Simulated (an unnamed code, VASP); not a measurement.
# Sr2TaGaO6 in two plane-wave programs, part 2 of 2

One calculation is typed for both programs; each brings its own data sets. How far apart do they land? The cell is taken from a series of runs on this material, whose earlier steps may have relaxed, scaled, displaced or heated it; both programs get it as it stands.

VASP 6.6.1 and the unnamed code.

So far. Step 2 (VASP: single point, HSE06): The run ends at a pressure of -0.14 GPa, with forces up to 0.14 eV/Å.

**3. The unnamed code: single point, HSE06**

Level of this step: the unnamed code beside VASP: Kohn-Sham DFT, plane waves, HSE06 (unnamed code).

The unnamed code runs on its default PAW (the set named soft_2) files.

The same cell, functional, mesh and smearing now go to the unnamed code, which takes its cutoff from its data sets.

The input, input.yaml:

```yaml
crystal:
  lattice:
    - [-2.787695, 2.787695, 3.94745]
    - [2.787695, -2.787695, 3.94745]
    - [2.787695, 2.787695, -3.94745]
  atoms:
    - { symbol: Sr, position: [0.75, 0.25, 0.5] }
    - { symbol: Sr, position: [0.25, 0.75, 0.5] }
    - { symbol: Ta, position: [0.5, 0.5, 0.0] }
    - { symbol: Ga, position: [0.0, 0.0, 0.0] }
    - { symbol: O, position: [0.2497501811, 0.2497501811, 0.0] }
    - { symbol: O, position: [0.7502498189, 0.7502498189, 0.0] }
    - { symbol: O, position: [0.2181385694, 0.2831322213, 0.5012707908] }
    - { symbol: O, position: [0.2831322213, 0.7818614306, 0.0649936519] }
    - { symbol: O, position: [0.7818614306, 0.7168677787, 0.4987292092] }
    - { symbol: O, position: [0.7168677787, 0.2181385694, 0.9350063481] }
kpoints:
  mp_grid: { grid: [4, 4, 4] }
  band_path:
    path:
      - [0.0, 0.0, 0.0]
      - [0.0, 0.0, 0.5]
      - [0.25, 0.25, 0.25]
      - [0.0, 0.5, 0.0]
      - [0.5, 0.5, -0.5]
      - [0.37468013, 0.62531987, -0.37468013]
      - [-0.37468013, 0.37468013, 0.37468013]
      - [-0.24936026, 0.24936026, 0.5]
      - [0.5, 0.5, -0.24936026]
      - [0.0, 0.0, 0.15]
    npoints: 1
hamiltonian:
  xc: hse06
scf:
  occupations: { method: gaussian, width: 0.02 }
  n_extra_bands: 9
output:
  eigenvalues: true
  populations: true
```

Started as:

```bash
$ dft run input.yaml --threads 4 --pin off --max-ram 16384MiB --backend cpu --events-out ev --progress --plain --runs-dir out
```

Numbers of over 12 decimals in the logs are rounded to 6 here.

Log:

```text
scf.n_extra_bands = 9 over 41 filled bands (N_el = 82.0): the run solves 50 bands
Engine: dft, aarch64-unknown-linux-gnu
Pseudopotentials: kind: paw
Pseudopotential: Sr, paw, valence charge 10, recommended cutoff 420 eV (normal), Sr.paw
Pseudopotential: Ta, paw, valence charge 13, recommended cutoff 420 eV (normal), Ta.paw
Pseudopotential: Ga, paw, valence charge 13, recommended cutoff 420 eV (normal), Ga.paw
Pseudopotential: O, paw, valence charge 6, recommended cutoff 420 eV (normal), O.paw
Functional definition: HSE06
  parameter a = 0.25
  parameter omega = 0.11/bohr
  exchange = pbe_x - a*pbe_x_sr(omega) + a*exact_x_sr(omega)
  correlation = pbe_c
Crystal: 10 atoms, lattice volume = 122.706 Å³
Basis set: ecut = 420 eV, 2421 PW (Γ)
Bands: 50, of which v1, the nominal top of the filled ones, is band 41 counted from 1 (40 counted from 0)
Symmetry: 8 space group operations
Space group: I4/m (ITA 87), of the structure as read, at distance tolerance 5.0e-5 Å
k-points: 14 of 64
Non-local potential: Sr, projectors of the file, l = 0: 3, l = 1: 2, l = 2: 2
Non-local potential: Ta, projectors of the file, l = 0: 3, l = 1: 2, l = 2: 2, l = 3: 1
Non-local potential: Ga, projectors of the file, l = 0: 2, l = 1: 2, l = 2: 3, l = 3: 1
Non-local potential: O, projectors of the file, l = 0: 2, l = 1: 2, l = 2: 1
PAW form: soft (Blöchl's): semilocal exchange-correlation on the pseudo side does not see the compensation charge
PAW frozen core: Sr, regenerated for the run's functional, and the local potential with it (the file was generated under x = pbe(κ = 0.804, μ = 0.219515), c = pbe(β = 0.066725))
PAW frozen core: Ta, regenerated for the run's functional, and the local potential with it (the file was generated under x = pbe(κ = 0.804, μ = 0.219515), c = pbe(β = 0.066725))
PAW frozen core: Ga, regenerated for the run's functional, and the local potential with it (the file was generated under x = pbe(κ = 0.804, μ = 0.219515), c = pbe(β = 0.066725))
PAW frozen core: O, regenerated for the run's functional, and the local potential with it (the file was generated under x = pbe(κ = 0.804, μ = 0.219515), c = pbe(β = 0.066725))
PAW one-centre angular grid: Sr, 110 points (default); XC on 64 Gauss nodes
PAW one-centre angular grid: Ta, 590 points (default); XC on 64 Gauss nodes
PAW one-centre angular grid: Ga, 590 points (default); XC on 64 Gauss nodes
PAW one-centre angular grid: O, 110 points (default); XC on 96 Gauss nodes
Initial density: superposition of atomic densities (neutral atoms: chi_scale 0, normalization atom), corrected by the library's trained network
Initial wavefunctions: pseudopotential atomic-orbital guess
Functional: x = pbe(κ = 0.804, μ = 0.219515), c = pbe(β = 0.066725), warm-up for x = pbe(κ = 0.804, μ = 0.219515) + 0.25 (exact − pbe) at short range (hse, ω = 0.207870 Å⁻¹), c = pbe(β = 0.066725); HSE06 as pw.x's `hse` composes it (authors' and Libxc's form: `xc: wpbeh`)
SCF iter   1: F=—  HF=-24220.947909 eV  |F-HF|=—  |Δ(HF+E_count)|=         —  Δρ=2.56e-3  dr2=1.21e-2  ethr=1.77e-3  ⟨swp⟩=14.5  Hψ=3523  notcnv=0
preconditioner: auto → none  [insulator: Δε(μ)=4.300 eV  Ē_g=14.871 eV  σ=0.020 eV  W_gap=1.00  n_scr=26 (ndim 8)  ℏωp=28.0 eV  f_vac=0.000  D(μ)=0.00/eV (n_scr^D=0)]
iter 2 solved again at ethr=7.13e-7 eV; its pass at ethr=1.47e-5 eV (dr2=5.84e-4 eV) is discarded
SCF iter   2: F=-24220.946536 eV  HF=-24220.946723 eV  |F-HF|=1.87e-4  |Δ(HF+E_count)|=   1.19e-3  Δρ=7.46e-4  dr2=5.83e-4  ethr=7.13e-7  ⟨swp⟩=3.1  Hψ=3523  notcnv=0  defer=11
SCF 1 stopped early in 2 iterations: F = -24220.946536 eV  dr2 = 5.83e-4
  greatest PAW one-centre occupation: 0.998 electrons in one spin orbital (limit 2), on the Ta atom at site 2 (counted from 0), in its partial waves of l = 0
Initial density: handed on by an earlier stage of this run
Initial wavefunctions: those handed on with the density
Functional: x = pbe(κ = 0.804, μ = 0.219515) + 0.25 (exact − pbe) at short range (hse, ω = 0.207870 Å⁻¹), c = pbe(β = 0.066725); HSE06 as pw.x's `hse` composes it (authors' and Libxc's form: `xc: wpbeh`)
Exchange kernel: α = 0.2500, screened, ω = 0.2079 Å⁻¹, Wigner–Seitz truncation, v(0) = 1046.1215 eV·Å³, q-mesh 4×4×4, nearest image of the exchange supercell L = 22.30 Å, pair-density grid 24×24×24, without the augmentation charges, whose exchange is taken in its separable form by FFT convolution over the k-point mesh (sized by the pseudopotential files, 32×32×30 at the most), smooth part of the exact exchange by density-matrix convolution
Frozen-core exchange: fock
SCF iter   1: F=—  HF=-24226.436209 eV  |F-HF|=—  |Δ(HF+E_count)|=         —  Δρ=1.25e-2  dr2=2.34e-1  ethr=7.12e-6  ⟨swp⟩=6.0  Hψ=3227  notcnv=0
preconditioner: auto → none  [insulator: Δε(μ)=6.032 eV  Ē_g=17.428 eV  σ=0.020 eV  W_gap=1.00  n_scr=26 (ndim 8)  ℏωp=28.0 eV  f_vac=0.000  D(μ)=0.00/eV (n_scr^D=0)]
SCF iter   2: F=—  HF=-24226.379694 eV  |F-HF|=—  |Δ(HF+E_count)|=   5.65e-2  Δρ=8.10e-3  dr2=9.02e-2  ethr=7.12e-6  ⟨swp⟩=5.0  Hψ=2916  notcnv=0
SCF iter   3: F=—  HF=-24226.360688 eV  |F-HF|=—  |Δ(HF+E_count)|=   1.90e-2  Δρ=2.93e-3  dr2=9.94e-3  ethr=7.12e-6  ⟨swp⟩=5.0  Hψ=2351  notcnv=0
SCF iter   4: F=—  HF=-24226.395389 eV  |F-HF|=—  |Δ(HF+E_count)|=   3.47e-2  Δρ=1.97e-3  dr2=3.72e-3  ethr=6.78e-6  ⟨swp⟩=4.1  Hψ=2272  notcnv=0
SCF iter   5: F=—  HF=-24226.394232 eV  |F-HF|=—  |Δ(HF+E_count)|=   1.16e-3  Δρ=4.23e-4  dr2=1.45e-4  ethr=4.31e-6  ⟨swp⟩=3.0  Hψ=1536  notcnv=0
SCF iter   6: F=-24226.394614 eV  HF=-24226.394633 eV  |F-HF|=1.88e-5  |Δ(HF+E_count)|=   4.01e-4  Δρ=2.02e-4  dr2=3.62e-5  ethr=1.30e-7  ⟨swp⟩=4.0  Hψ=2029  notcnv=0
SCF 2 stopped early in 6 iterations: F = -24226.394614 eV  dr2 = 3.62e-5
  greatest PAW one-centre occupation: 0.998 electrons in one spin orbital (limit 2), on the Ga atom at site 3 (counted from 0), in its partial waves of l = 2
hybrid outer 1: dexx = +3.958e-2 eV, tail = 1.64e-4 eV
Exchange kernel: α = 0.2500, screened, ω = 0.2079 Å⁻¹, Wigner–Seitz truncation, v(0) = 1046.1215 eV·Å³, q-mesh 4×4×4, nearest image of the exchange supercell L = 22.30 Å, pair-density grid 24×24×24, without the augmentation charges, whose exchange is taken in its separable form by FFT convolution over the k-point mesh (sized by the pseudopotential files, 32×32×30 at the most), smooth part of the exact exchange by density-matrix convolution
Frozen-core exchange: fock
SCF iter   1: F=—  HF=-24226.393794 eV  |F-HF|=—  |Δ(HF+E_count)|=         —  Δρ=3.74e-5  dr2=2.34e-6  ethr=9.98e-7  ⟨swp⟩=5.5  Hψ=1684  notcnv=0
preconditioner: auto → none  [insulator: Δε(μ)=5.740 eV  Ē_g=17.287 eV  σ=0.020 eV  W_gap=1.00  n_scr=26 (ndim 8)  ℏωp=28.0 eV  f_vac=0.001  D(μ)=0.00/eV (n_scr^D=0)]
SCF iter   2: F=—  HF=-24226.393799 eV  |F-HF|=—  |Δ(HF+E_count)|=   4.46e-6  Δρ=2.81e-5  dr2=6.28e-7  ethr=2.44e-9  ⟨swp⟩=4.4  Hψ=2270  notcnv=0
iter 3 solved again at ethr=4.20e-11 eV; its pass at ethr=6.98e-10 eV (dr2=3.44e-8 eV) is discarded
SCF iter   3: F=-24226.393798 eV  HF=-24226.393798 eV  |F-HF|=1.35e-8  |Δ(HF+E_count)|=   1.81e-7  Δρ=9.99e-6  dr2=5.70e-8  ethr=4.20e-11  ⟨swp⟩=4.5  Hψ=3124  notcnv=0  defer=12
SCF 3 converged in 3 iterations: F = -24226.393798 eV  dr2 = 5.70e-8
hybrid outer 2: dexx = +2.818e-6 eV, tail = 1.63e-7 eV, Δε = 6.82e-3 eV (about 3.00e-4 eV left of the loop's levels)
NSCF: frozen V_eff on 10 k-points
hybrid SCF converged: 2 outer / 9 inner (+2 warm-up), last move |dexx| = 2.82e-6 eV, tail = 1.63e-7 eV
Stability not checked: this state was not tested for a lower state beside it, because the functional holds exact exchange (a hybrid, or Hartree-Fock), whose exchange loop this test does not read (fock_operator; see scf.lower_state_search)
Free energy (F): -24226.393798 eV
Frozen-core exchange: fock
Harris-Foulkes:  -24226.393798 eV  (|F-HF|=1.35e-8)
Internal energy: -24226.393798 eV  (E = F + TS)
E sigma→0 (E₀):  -24226.393798 eV
Fermi energy:    11.679523 eV
--- Per-component energies (eV) ---
  E_band       = -400.143432
  E_kinetic    = 2034.006834
  E_local      = -5596.567711  (includes V_loc(G=0)·N_el)
  E_nonlocal   = 1136.390200
  E_hartree    = 2098.541234
  E_xc         = -863.728093
  E_vxc        = -919.479517  (∫ρ·V_xc dr)
  E_exx        = -249.141058  (= α·E_x^exact, valence–valence)
  E_paw        = -16709.881332  (= ΣΔE_a)
  E_vpaw       = -753.303969  (= ΣTr[D̂ρ^β])
  E_aug_tail   = 0.014460  (compensation charges beyond the density's cutoff)
  E_ewald      = -6071.883603
  E_core_change = -4.144729  (= ΣΔE_core)
  E_smearing   = -0.000000  (= −TS)
  E_closure    = -0.000000  (closes the sum)
  Σ components = -24226.393798   (vs F -24226.393798, Δ=0.00e0)
--- Band table (eV; the first three rows and the last of 14) ---
  k-point 0: bands = [... 37 lower, 8.3381, 8.5409, 8.8081, 8.8081, 14.5497, 14.5497, 14.6499, 15.7782, ... 5 higher]
  k-point 1: bands = [... 37 lower, 8.0234, 8.2768, 8.3198, 8.8093, 14.6325, 15.0690, 15.1292, 16.6661, ... 5 higher]
  k-point 2: bands = [... 37 lower, 7.5715, 7.8833, 7.9190, 8.7927, 14.7344, 15.0367, 15.7120, 16.4311, ... 5 higher]
  k-point 13: bands = [... 37 lower, 7.2775, 8.0322, 8.0322, 8.6906, 14.7767, 15.7414, 15.7414, 15.8310, ... 5 higher]
--- Löwdin populations: 10 sites ---
  site symbol       q [e]
     0     Sr      8.1938
     1     Sr      8.1938
     2     Ta     11.3391
     3     Ga     12.1701
     4      O      6.9029
     5      O      6.9029
     6      O      6.9146
     7      O      6.9146
     8      O      6.9146
     9      O      6.9146
  spilling = 0.007793 (of n_electrons = 82.000000)
```

Run time: 91 s. Hardware: 4 threads of Arm Neoverse V2, shared host; peak memory 2.8 GiB.

**4. Side by side**

Known differences besides the potentials themselves: exact exchange at q = 0 is treated differently, which shows on coarse meshes; VASP keeps PBE cores, the unnamed code makes them for the functional; the data sets hold 82 valence electrons in the unnamed code (on its default PAW (the set named soft_2) files) and 80 in VASP; the cutoff is 420 eV in the unnamed code and 520 eV in VASP; VASP takes a coarser grid for exact exchange (PRECFOCK = Fast). Total energies have different zeros and are not compared.

Both answers:

```csv
quantity,unnamed code,VASP,difference
gap on the k mesh (eV),5.740,5.665,+0.075
```

A gap on the mesh is an upper bound, since the band edges may lie between its points; neither run holds spin-orbit coupling, which can move the band edges of a compound of Ta.

**5. Outcome**

```json
{"difference in gap on the k mesh (single point, HSE06)": "0.075 eV"}
```

**Reading.** The difference in gap on the k mesh is 0.075 eV (single point, HSE06), within the 0.08 eV picked in this series as the mark of a large difference. The data sets hold unlike numbers of valence electrons (82 in the unnamed code and 80 in VASP), so part of the differences may come from the potentials. How closely two codes agree says nothing of how well the functional describes the real material.

[Lines on the potential files, build, host, timing and source positions are cut from VASP's logs without a mark.]

[Logs are printed without paths, hosts, clocks, repeated set-up lines and the standing remarks that a program may print on its own settings, such as how far it seeks lower states.]

[Hosts, paths, dates, database ids (printed as entryN), source tags and the programs' standing remarks are cut or masked in the printed files.]

[VASP runs that did not converge can be left out without a line of their own.]
